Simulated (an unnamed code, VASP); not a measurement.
# MgO: VASP beside the unnamed code

One calculation is typed for both programs; each brings its own data sets and cutoff. How far apart do they land? The cell comes out of the VASP series on this material, whose earlier steps may have relaxed, scaled or displaced it; both programs get it as it stands.

Program: the unnamed code. Level of theory: plane waves, with VASP 6.6.1 beside it; relaxation of cell and atoms at LDA and band structure at r2SCAN-EpsX. Results are calculated unless marked as measured.

## (1) The structure

Symmetry: Fm-3m, No. 225, cubic system. Conventional cell: a = 4.146 Å, b = 4.146 Å, c = 4.146 Å, α = 90.00°, β = 90.00°, γ = 90.00°. Mg has 6 O at 2.07 Å nearest. Nearest to O lie 6 Mg at 2.07 Å. Farther neighbours and most contacts between anions are not listed.

## (2) the unnamed code: relaxation of cell and atoms, LDA

The unnamed code runs on its default PAW (the set named soft_2) files.

The relaxed volume is the usual yardstick between codes: its relative difference is about their pressure difference at one cell divided by the bulk modulus.

input.yaml

```yaml
crystal:
  lattice:
    - [0.0, 2.0728092391, 2.0728092391]
    - [2.0728092391, 0.0, 2.0728092391]
    - [2.0728092391, 2.0728092391, 0.0]
  atoms:
    - { symbol: Mg, position: [0.0, 0.0, 0.0] }
    - { symbol: O, position: [0.5, 0.5, 0.5] }
hamiltonian:
  xc: lda
  pseudopotentials: { kind: paw }
kpoints:
  mp_grid: { grid: [8, 8, 8] }
scf:
  occupations: { method: gaussian, width: 0.03 }
relax:
  f_tol: 0.01
  max_steps: 60
  cell: { stress_tol: 0.05 }
output:
  forces: true
  stress: true
```

On the command line:

```bash
> dft run input.yaml --threads 4 --pin off --max-ram 9216MiB --backend cpu --events-out ev --progress --plain --runs-dir out
```

Numbers of over 12 decimals in the logs are rounded to 6 here.

Log:

```text
Engine: dft, x86_64-unknown-linux-gnu
Pseudopotentials: kind: paw
Pseudopotential: Mg, paw, valence charge 10, recommended cutoff 420 eV (normal), Mg.paw
Pseudopotential: O, paw, valence charge 6, recommended cutoff 420 eV (normal), O.paw
Functional definition: SPW92
  exchange = slater_x
  correlation = pw_c
Crystal: 2 atoms, lattice volume = 17.812 Å³
Basis set: ecut = 420 eV, 331 PW (Γ)
Bands: 12, of which v1, the nominal top of the filled ones, is band 8 counted from 1 (7 counted from 0)
Symmetry: 48 space group operations
Space group: Fm-3m (ITA 225), of the structure as read, at distance tolerance 2.6e-5 Å
k-points: 29 of 512
Non-local potential: Mg, projectors of the file, l = 0: 3, l = 1: 2, l = 2: 1
Non-local potential: O, projectors of the file, l = 0: 2, l = 1: 2, l = 2: 1
PAW form: soft (Blöchl's): semilocal exchange-correlation on the pseudo side does not see the compensation charge
PAW frozen core: Mg, regenerated for the run's functional, and the local potential with it (the file was generated under x = pbe(κ = 0.804, μ = 0.219515), c = pbe(β = 0.066725))
PAW frozen core: O, regenerated for the run's functional, and the local potential with it (the file was generated under x = pbe(κ = 0.804, μ = 0.219515), c = pbe(β = 0.066725))
PAW one-centre angular grid: Mg, 110 points (default); XC on 64 Gauss nodes
PAW one-centre angular grid: O, 110 points (default); XC on 64 Gauss nodes
Initial density: superposition of atomic densities (neutral atoms: chi_scale 0, normalization atom), corrected by the library's trained network
Initial wavefunctions: pseudopotential atomic-orbital guess
Functional: x = slater, c = lda
SCF iter   1: F=—  HF=-2460.082021 eV  |F-HF|=—  |Δ(HF+E_count)|=         —  Δρ=1.81e-2  dr2=4.58e-2  ethr=1.77e-3  ⟨swp⟩=5.8  Hψ=2042  notcnv=0
preconditioner: auto → none  [insulator: Δε(μ)=4.982 eV  Ē_g=18.656 eV  σ=0.030 eV  W_gap=1.00  n_scr=8 (ndim 8)  ℏωp=24.9 eV  f_vac=0.000  D(μ)=0.00/eV (n_scr^D=0)  ε∞_Penn≈2.8]
SCF iter   2: F=—  HF=-2460.066380 eV  |F-HF|=—  |Δ(HF+E_count)|=   1.56e-2  Δρ=5.59e-3  dr2=5.10e-3  ethr=2.86e-4  ⟨swp⟩=2.0  Hψ=690  notcnv=0
SCF iter   3: F=—  HF=-2460.064620 eV  |F-HF|=—  |Δ(HF+E_count)|=   1.76e-3  Δρ=9.37e-4  dr2=8.51e-5  ethr=3.19e-5  ⟨swp⟩=2.3  Hψ=538  notcnv=0
SCF iter   4: F=—  HF=-2460.064577 eV  |F-HF|=—  |Δ(HF+E_count)|=   4.33e-5  Δρ=8.35e-5  dr2=7.79e-7  ethr=5.32e-7  ⟨swp⟩=2.0  Hψ=436  notcnv=0
iter 5 did not close the SCF: its close was put off for the readings that it lacked (scf_convergence_deferred on its scf_iter line)
SCF iter   5: F=-2460.064576 eV  HF=-2460.064576 eV  |F-HF|=5.16e-9  |Δ(HF+E_count)|=   2.03e-7  Δρ=1.04e-5  dr2=6.56e-9  ethr=4.87e-9  ⟨swp⟩=2.0  Hψ=455  notcnv=0
SCF iter   6: F=-2460.064576 eV  HF=-2460.064576 eV  |F-HF|=2.23e-10  |Δ(HF+E_count)|=   6.02e-9  Δρ=1.42e-6  dr2=1.71e-10  ethr=4.10e-11  ⟨swp⟩=2.1  Hψ=1089  notcnv=0
SCF 1 converged in 6 iterations: F = -2460.064576 eV  dr2 = 1.71e-10
  greatest PAW one-centre occupation: 1.000 electrons in one spin orbital (limit 2), on the Mg atom at site 0 (counted from 0), in its partial waves of l = 1
relax step   1: F+E_penalty+E_count = -2460.06457640 eV  Δ(F+E_penalty+E_count) = +0.000e0 eV  max|allowed force component| = 7.609e-30 eV/Å  Δτ_max = 0.0000 Å  P = +1.718 GPa  Ω = 17.812 Å³  (6 SCF iters, dr2 threshold 1.00e-7 eV, accepted)
[...]
relax step   2: F+E_penalty+E_count = -2460.06478661 eV  Δ(F+E_penalty+E_count) = -2.102e-4 eV  max|allowed force component| = 4.848e-30 eV/Å  Δτ_max = 0.0000 Å  P = +0.993 GPa  Ω = 17.881 Å³  energy of the carried Pulay correction = -3.719e-4 eV  (6 SCF iters, dr2 threshold 2.00e-7 eV, accepted)
[...]
relax step   3: F+E_penalty+E_count = -2460.06457192 eV  Δ(F+E_penalty+E_count) = +2.147e-4 eV  max|allowed force component| = 1.998e-29 eV/Å  Δτ_max = 0.0000 Å  P = +0.012 GPa  Ω = 17.976 Å³  energy of the carried Pulay correction = -8.843e-4 eV  (6 SCF iters, dr2 threshold 2.00e-7 eV, accepted)
[...]
relax step   4: F+E_penalty+E_count = -2460.06543048 eV  Δ(F+E_penalty+E_count) = -8.586e-4 eV  max|allowed force component| = 1.394e-29 eV/Å  Δτ_max = 0.0000 Å  P = +0.101 GPa  Ω = 17.976 Å³  stress off target by 1.01e-1 GPa  SCF on the basis re-selected at this cell (its energy is not comparable with the rows above)  (8 SCF iters)
[...]
relax step   5: F+E_penalty+E_count = -2460.06537990 eV  Δ(F+E_penalty+E_count) = +5.058e-5 eV  max|allowed force component| = 3.796e-30 eV/Å  Δτ_max = 0.0000 Å  P = +0.004 GPa  Ω = 17.986 Å³  energy of the carried Pulay correction = -5.382e-5 eV  (7 SCF iters, dr2 threshold 2.56e-8 eV, accepted)
[...]
relax step   6: F+E_penalty+E_count = -2460.06550263 eV  Δ(F+E_penalty+E_count) = -1.227e-4 eV  max|allowed force component| = 4.848e-30 eV/Å  Δτ_max = 0.0000 Å  P = +0.006 GPa  Ω = 17.986 Å³  stress off target by 6.01e-3 GPa  SCF on the basis re-selected at this cell (its energy is not comparable with the rows above)  (7 SCF iters)
basis re-selected at this cell: Δ(F+E_penalty+E_count) = -1.227e-4 eV, ΔP = +0.002 GPa vs the last step (what re-selecting the basis moved, of the pressure what is left beyond the Pulay correction that the steps carried, after the strain that the cell walked since its last selection, with what the two solves' SCF thresholds leave and, on support functions, any second-order correction that the steps lacked; it is no m [...]
SCF converged after 7 iterations
Free energy (F): -2460.065503 eV
Harris-Foulkes:  -2460.065503 eV  (|F-HF|=0.00e0)
Internal energy: -2460.065503 eV  (E = F + TS)
E sigma→0 (E₀):  -2460.065503 eV
Fermi energy:    10.759333 eV
--- Per-component energies (eV) ---
  E_band       = -287.639778
  E_kinetic    = 255.769823
  E_local      = -1577.258710  (includes V_loc(G=0)·N_el)
  E_nonlocal   = 145.613542
  E_hartree    = 543.368082
  E_xc         = -104.029484
  E_vxc        = -134.276627  (∫ρ·V_xc dr)
  E_paw        = -417.986372  (= ΣΔE_a)
  E_vpaw       = -64.226617  (= ΣTr[D̂ρ^β])
  E_aug_tail   = 0.002646  (compensation charges beyond the density's cutoff)
  E_ewald      = -1305.792431
  E_core_change = 0.247401  (= ΣΔE_core)
  E_smearing   = -0.000000  (= −TS)
  E_closure    = 0.000000  (closes the sum)
  Σ components = -2460.065503   (vs F -2460.065503, Δ=0.00e0)
--- Forces (eV/Å), atoms counted from 1 ---
  atom   1  Mg    -0.00000000     0.00000000     0.00000000
  atom   2  O      0.00000000     0.00000000     0.00000000
  max |Σ_I F_I| component: 9.24e-30 eV/Å
--- Stress (GPa, compression-positive) ---
        0.006009      -0.000000      -0.000000
       -0.000000       0.006009      -0.000000
       -0.000000      -0.000000       0.006009
  P = ⅓ Tr σ = 0.0060 GPa (0.060 kbar)
--- Relaxed structure (4 steps of the walk, 4 accepted, 2 SCFs on fresh bases) ---
  F+E_penalty+E_count = -2460.06550263 eV   max|allowed force component| = 4.848e-30 eV/Å   (the final SCF, on the basis selected at the relaxed cell)
  cell:  # Å, volume = 17.9859 Å³
    - [0, 2.079539, 2.079539]
    - [2.079539, 0, 2.079539]
    - [2.079539, 2.079539, 0]
  atoms:
    - { symbol: Mg, position: [0, 0, 0] }
    - { symbol: O, position: [0.5, 0.5, 0.5] }
```

Elapsed: 0.98 s, on 4 threads of Intel Xeon 6975P-C (Granite Rapids), shared host; peak memory 0.34 GiB.

## (3) VASP: relaxation of cell and atoms, LDA

The same cell, functional (in two slightly different forms), mesh and smearing now go to VASP, with its own data sets and cutoff.

Lines of VASP's logs that name or quote its potential files are left out.

INCAR

```
SYSTEM = MgO
PREC = Accurate
ENCUT = 520
EDIFF = 1E-06
NELM = 100
ISMEAR = 0
SIGMA = 0.03
LREAL = .FALSE.
ALGO = Normal
GGA = CA
NBANDS = 10
LORBIT = 11
LWAVE = .FALSE.
LCHARG = .FALSE.
KPAR = 4
IBRION = 2
NSW = 50
ISIF = 3
EDIFFG = -0.004
```

POSCAR

```
MgO
1.0
    0.0000000000      2.0728092391      2.0728092391
    2.0728092391      0.0000000000      2.0728092391
    2.0728092391      2.0728092391      0.0000000000
Mg O
1 1
Direct
    0.0000000000      0.0000000000      0.0000000000
    0.5000000000      0.5000000000      0.5000000000
```

KPOINTS

```
Automatic mesh
0
Gamma
8 8 8
0 0 0
```

Potentials, in the order of the species: Mg and O (LDA family, release 64).

On the command line:

```bash
> mpirun -np 4 vasp_std
```

Log:

```text
[banner, memory and clock lines left out]
running    4 mpi-ranks, on    1 nodes
 distrk:  each k-point on    1 cores,    4 groups
 distr:  one band on    1 cores,    1 groups

 POSCAR found type information on POSCAR MgO
 POSCAR found :  2 types and       2 ions
 LDA part: xc-table for (Slater(with rela. corr.)+CA(PZ))
 , standard interpolation
 POSCAR, INCAR and KPOINTS ok, starting setup
 FFT: planning ... GRIDC
 FFT: planning ... GRID_SOFT
 FFT: planning ... GRID
 WAVECAR not read
 entering main loop
       N       E                     dE             d eps       ncg     rms          rms(c)
DAV:   1     0.101186574103E+02    0.10119E+02   -0.46786E+03   668   0.714E+02
DAV:   2    -0.145430171267E+02   -0.24662E+02   -0.23365E+02   660   0.134E+02
DAV:   3    -0.150317000397E+02   -0.48868E+00   -0.48813E+00   668   0.165E+01
DAV:   4    -0.150327317531E+02   -0.10317E-02   -0.10317E-02   646   0.855E-01
DAV:   5    -0.150327344970E+02   -0.27439E-05   -0.27439E-05   644   0.431E-02    0.710E+00
DAV:   6    -0.135073769724E+02    0.15254E+01   -0.87671E+00   586   0.177E+01    0.219E+00
DAV:   7    -0.134692157093E+02    0.38161E-01   -0.50092E-02   618   0.219E+00    0.127E+00
DAV:   8    -0.134457371841E+02    0.23479E-01   -0.25980E-02   584   0.181E+00    0.186E-01
DAV:   9    -0.134455559149E+02    0.18127E-03   -0.18983E-04   664   0.114E-01    0.125E-01
DAV:  10    -0.134454449174E+02    0.11100E-03   -0.26472E-04   606   0.151E-01    0.776E-03
DAV:  11    -0.134454441560E+02    0.76140E-06   -0.38236E-06   618   0.116E-02
   1 F= -.13445444E+02 E0= -.13445444E+02  d E =-.134454E+02
 curvature:   0.00 expect dE= 0.000E+00 dE for cont linesearch  0.000E+00
 trial: gam= 0.00000 g(F)=  0.734E-62 g(S)=  0.362E-05 ort = 0.000E+00 (trialstep = 0.100E+01)
 search vector abs. value=  0.362E-05
 reached required accuracy - stopping structural energy minimisation
```

From OUTCAR (step 3):

```text
ion  position               nearest neighbor table
   1  0.000  0.000  0.000-   2 2.07   2 2.07   2 2.07   2 2.07   2 2.07   2 2.07
   2  0.500  0.500  0.500-   1 2.07   1 2.07   1 2.07   1 2.07   1 2.07   1 2.07

  LATTYP: Found a face centered cubic cell.
 ALAT       =     4.1456184782

 Subroutine GETGRP returns: Found 48 space group operations
 (whereof 48 operations were pure point group operations)

The static configuration has the point symmetry O_h .

 Found     29 irreducible k-points:

   k-points           NKPTS =     29   k-points in BZ     NKDIM =     29   number of bands    NBANDS=     10

   dimension x,y,z NGX =    24 NGY =   24 NGZ =   24
   dimension x,y,z NGXF=    48 NGYF=   48 NGZF=   48

   ENCUT  =  520.0 eV  38.22 Ry    6.18 a.u.   5.45  5.45  5.45*2*pi/ulx,y,z

   NELECT =       8.0000    total number of electrons

 k-points in reciprocal lattice and weights: Automatic mesh
   0.00000000  0.00000000  0.00000000       0.002
   0.12500000  0.00000000  0.00000000       0.016
   0.25000000  0.00000000  0.00000000       0.016
   0.37500000  0.00000000  0.00000000       0.016
   0.50000000  0.00000000  0.00000000       0.008
   0.12500000  0.12500000  0.00000000       0.012
   0.25000000  0.12500000  0.00000000       0.047
   0.37500000  0.12500000  0.00000000       0.047
   0.50000000  0.12500000  0.00000000       0.047
[...]
-0.37500000  0.50000000  0.12500000       0.023
  -0.25000000  0.50000000  0.25000000       0.012

 average (electrostatic) potential at core
       1 -34.5982       2 -70.3912

 E-fermi :   3.3928

 k-point     1 :       0.0000    0.0000    0.0000
  band No.  band energies     occupation
      1     -14.0077      2.00000
      2       3.2521      2.00000
      3       3.2521      2.00000
      4       3.2521      2.00000
      5       8.3882      0.00000
      6      19.0362      0.00000
      7      19.0362      0.00000
      8      19.0362      0.00000
      9      23.1874      0.00000
    ...

 k-point     2 :       0.1250    0.0000    0.0000
  band No.  band energies     occupation
      1     -13.8229      2.00000
      2       2.2691      2.00000
      3       3.1376      2.00000
      4       3.1376      2.00000
      5       9.2866      0.00000
      6      17.3715      0.00000
      7      19.4231      0.00000
      8      19.4231      0.00000
      9      23.9737      0.00000
    ...

 k-point     3 :       0.2500    0.0000    0.0000
  band No.  band energies     occupation
      1     -13.3394      2.00000
      2       0.4654      2.00000
      3       2.8744      2.00000
      4       2.8744      2.00000
      5      10.6738      0.00000
      6      15.9048      0.00000
      7      20.0027      0.00000
      8      20.0027      0.00000
      9      23.5806      0.00000
    ...

  Total        0.0070729      0.0070729      0.0070729      0.0000000      0.0000000     -0.0000000
  in kB        0.6362102      0.6362102      0.6362102      0.0000000      0.0000000     -0.0000000
  external PRESSURE =       0.6362102 kB  Pullay stress =       0.0000000 kB

  energy-cutoff  :      520.00
  volume of cell :       17.81
      direct lattice vectors                 reciprocal lattice vectors
     0.000000000  2.072809239  2.072809239    -0.241218531  0.241218531  0.241218531
     2.072809239  0.000000000  2.072809239     0.241218531 -0.241218531  0.241218531
     2.072809239  2.072809239  0.000000000     0.241218531  0.241218531 -0.241218531

 POSITION                                       TOTAL-FORCE (eV/Angst)
 -----------------------------------------------------------------------------------
      0.00000      0.00000      0.00000         0.000000      0.000000      0.000000
      2.07281      2.07281      2.07281        -0.000000     -0.000000     -0.000000
 -----------------------------------------------------------------------------------
    total drift:                               -0.000000     -0.000000      0.000000

  FREE ENERGIE OF THE ION-ELECTRON SYSTEM (eV)
  ---------------------------------------------------
  free  energy   TOTEN  =       -13.4454441560 eV

  energy  without entropy=      -13.4454441560  energy(sigma->0) =      -13.44544416

 reached required accuracy - stopping structural energy minimisation

 total charge
# of ion       s       p       d       tot
------------------------------------------
    1        0.161   0.204   0.090   0.455
    2        1.531   3.565   0.000   5.096
--------------------------------------------------
tot          1.692   3.769   0.090   5.551

[... 3 further parts left out ...]
```

## (4) Side by side

Known differences besides the PAW data sets themselves: the two LDA forms differ slightly; both relaxations stop at a tolerance, which leaves soft axes loose, and VASP keeps its plane-wave basis; the data sets hold 16 valence electrons in the unnamed code (default PAW (the set named soft_2) files) and 8 in VASP; the cutoff is 420 eV in the unnamed code and 520 eV in VASP; the unnamed code makes its cores anew for this functional, VASP keeps those of its LDA data sets; the unnamed code adds a Pulay correction to the stress that steers its cell, VASP none. Total energies have different zeros and are not compared.

The two programs side by side:

```
                                         quantity  unnamed  VASP  difference
                                      volume (Å³)   17.99  17.81     +0.98 %
edge a after relaxation, in the typed setting (Å)   2.941  2.931     +0.32 %
```

The walks stopped with 0.01 GPa left in the unnamed code and 0.06 GPa in VASP; each walk ends within a tolerance, so the volume difference is uncertain by about these residues over the bulk modulus, most in soft cells.

[end of part 1 of 2]

[Lines on the potential files, build, host, timing and source positions are cut from VASP's logs without a mark.]

[Logs are printed without paths, hosts, clocks, repeated set-up lines and the standing remarks that a program may print on its own settings, such as how far it seeks lower states.]

[Hosts, paths, dates, database ids (printed as entryN), source tags and the programs' standing remarks are cut or masked in the printed files.]
